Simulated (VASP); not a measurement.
A run of VASP 6.6.1 is set up as follows.

Contents of INCAR:

```
SYSTEM = LuSb
ALGO = Normal
EDIFF = 1E-7
ENCUT = 520
GGA = PS
ISIF = 2
ISMEAR = -1
LASPH = .True.
LCHARG = .True.
LELF = .True.
LREAL = .False.
LVHAR = .True.
LWAVE = .False.
NBANDS = 22
NELM = 60
PREC = Accurate
SIGMA = 0.1
```

KPOINTS

```
k-points
0
Gamma
  8 8 8
  0 0 0
```

File POSCAR:

```
LuSb
1.0
    0.0000000000      2.9984808002      2.9984808002
    2.9984808002      0.0000000000      2.9984808002
    2.9984808002      2.9984808002      0.0000000000
Lu Sb
1 1
Direct
    0.0000000000      0.0000000000      0.0000000000
    0.5000000000      0.5000000000      0.5000000000
```

Potentials or basis: VASP PAW PBE potentials, release 64 (Lu, Sb).

The run is started by

```console
$ cat potpaw_PBE.64/Lu/POTCAR potpaw_PBE.64/Sb/POTCAR > POTCAR
$ mpirun -np 1 vasp_std > vasp.out
```

**Question.** Estimate the band gap on the k mesh.

**Answer.** Zero (bands 15 and 16 overlap by 1.55 eV).

**Question.** Estimate the pressure.

**Answer.** 0.2 GPa.

Caveat: the PAW data sets were made with another functional, which shifts forces and pressure a little; spin-orbit coupling is left out, which moves the levels of the heavy elements.

The PBEsol single point behind this (2 atoms in its input) took 35 s of wall time on one MPI rank of Intel Xeon Platinum 8488C (Sapphire Rapids). The host was shared, so the time is rough.
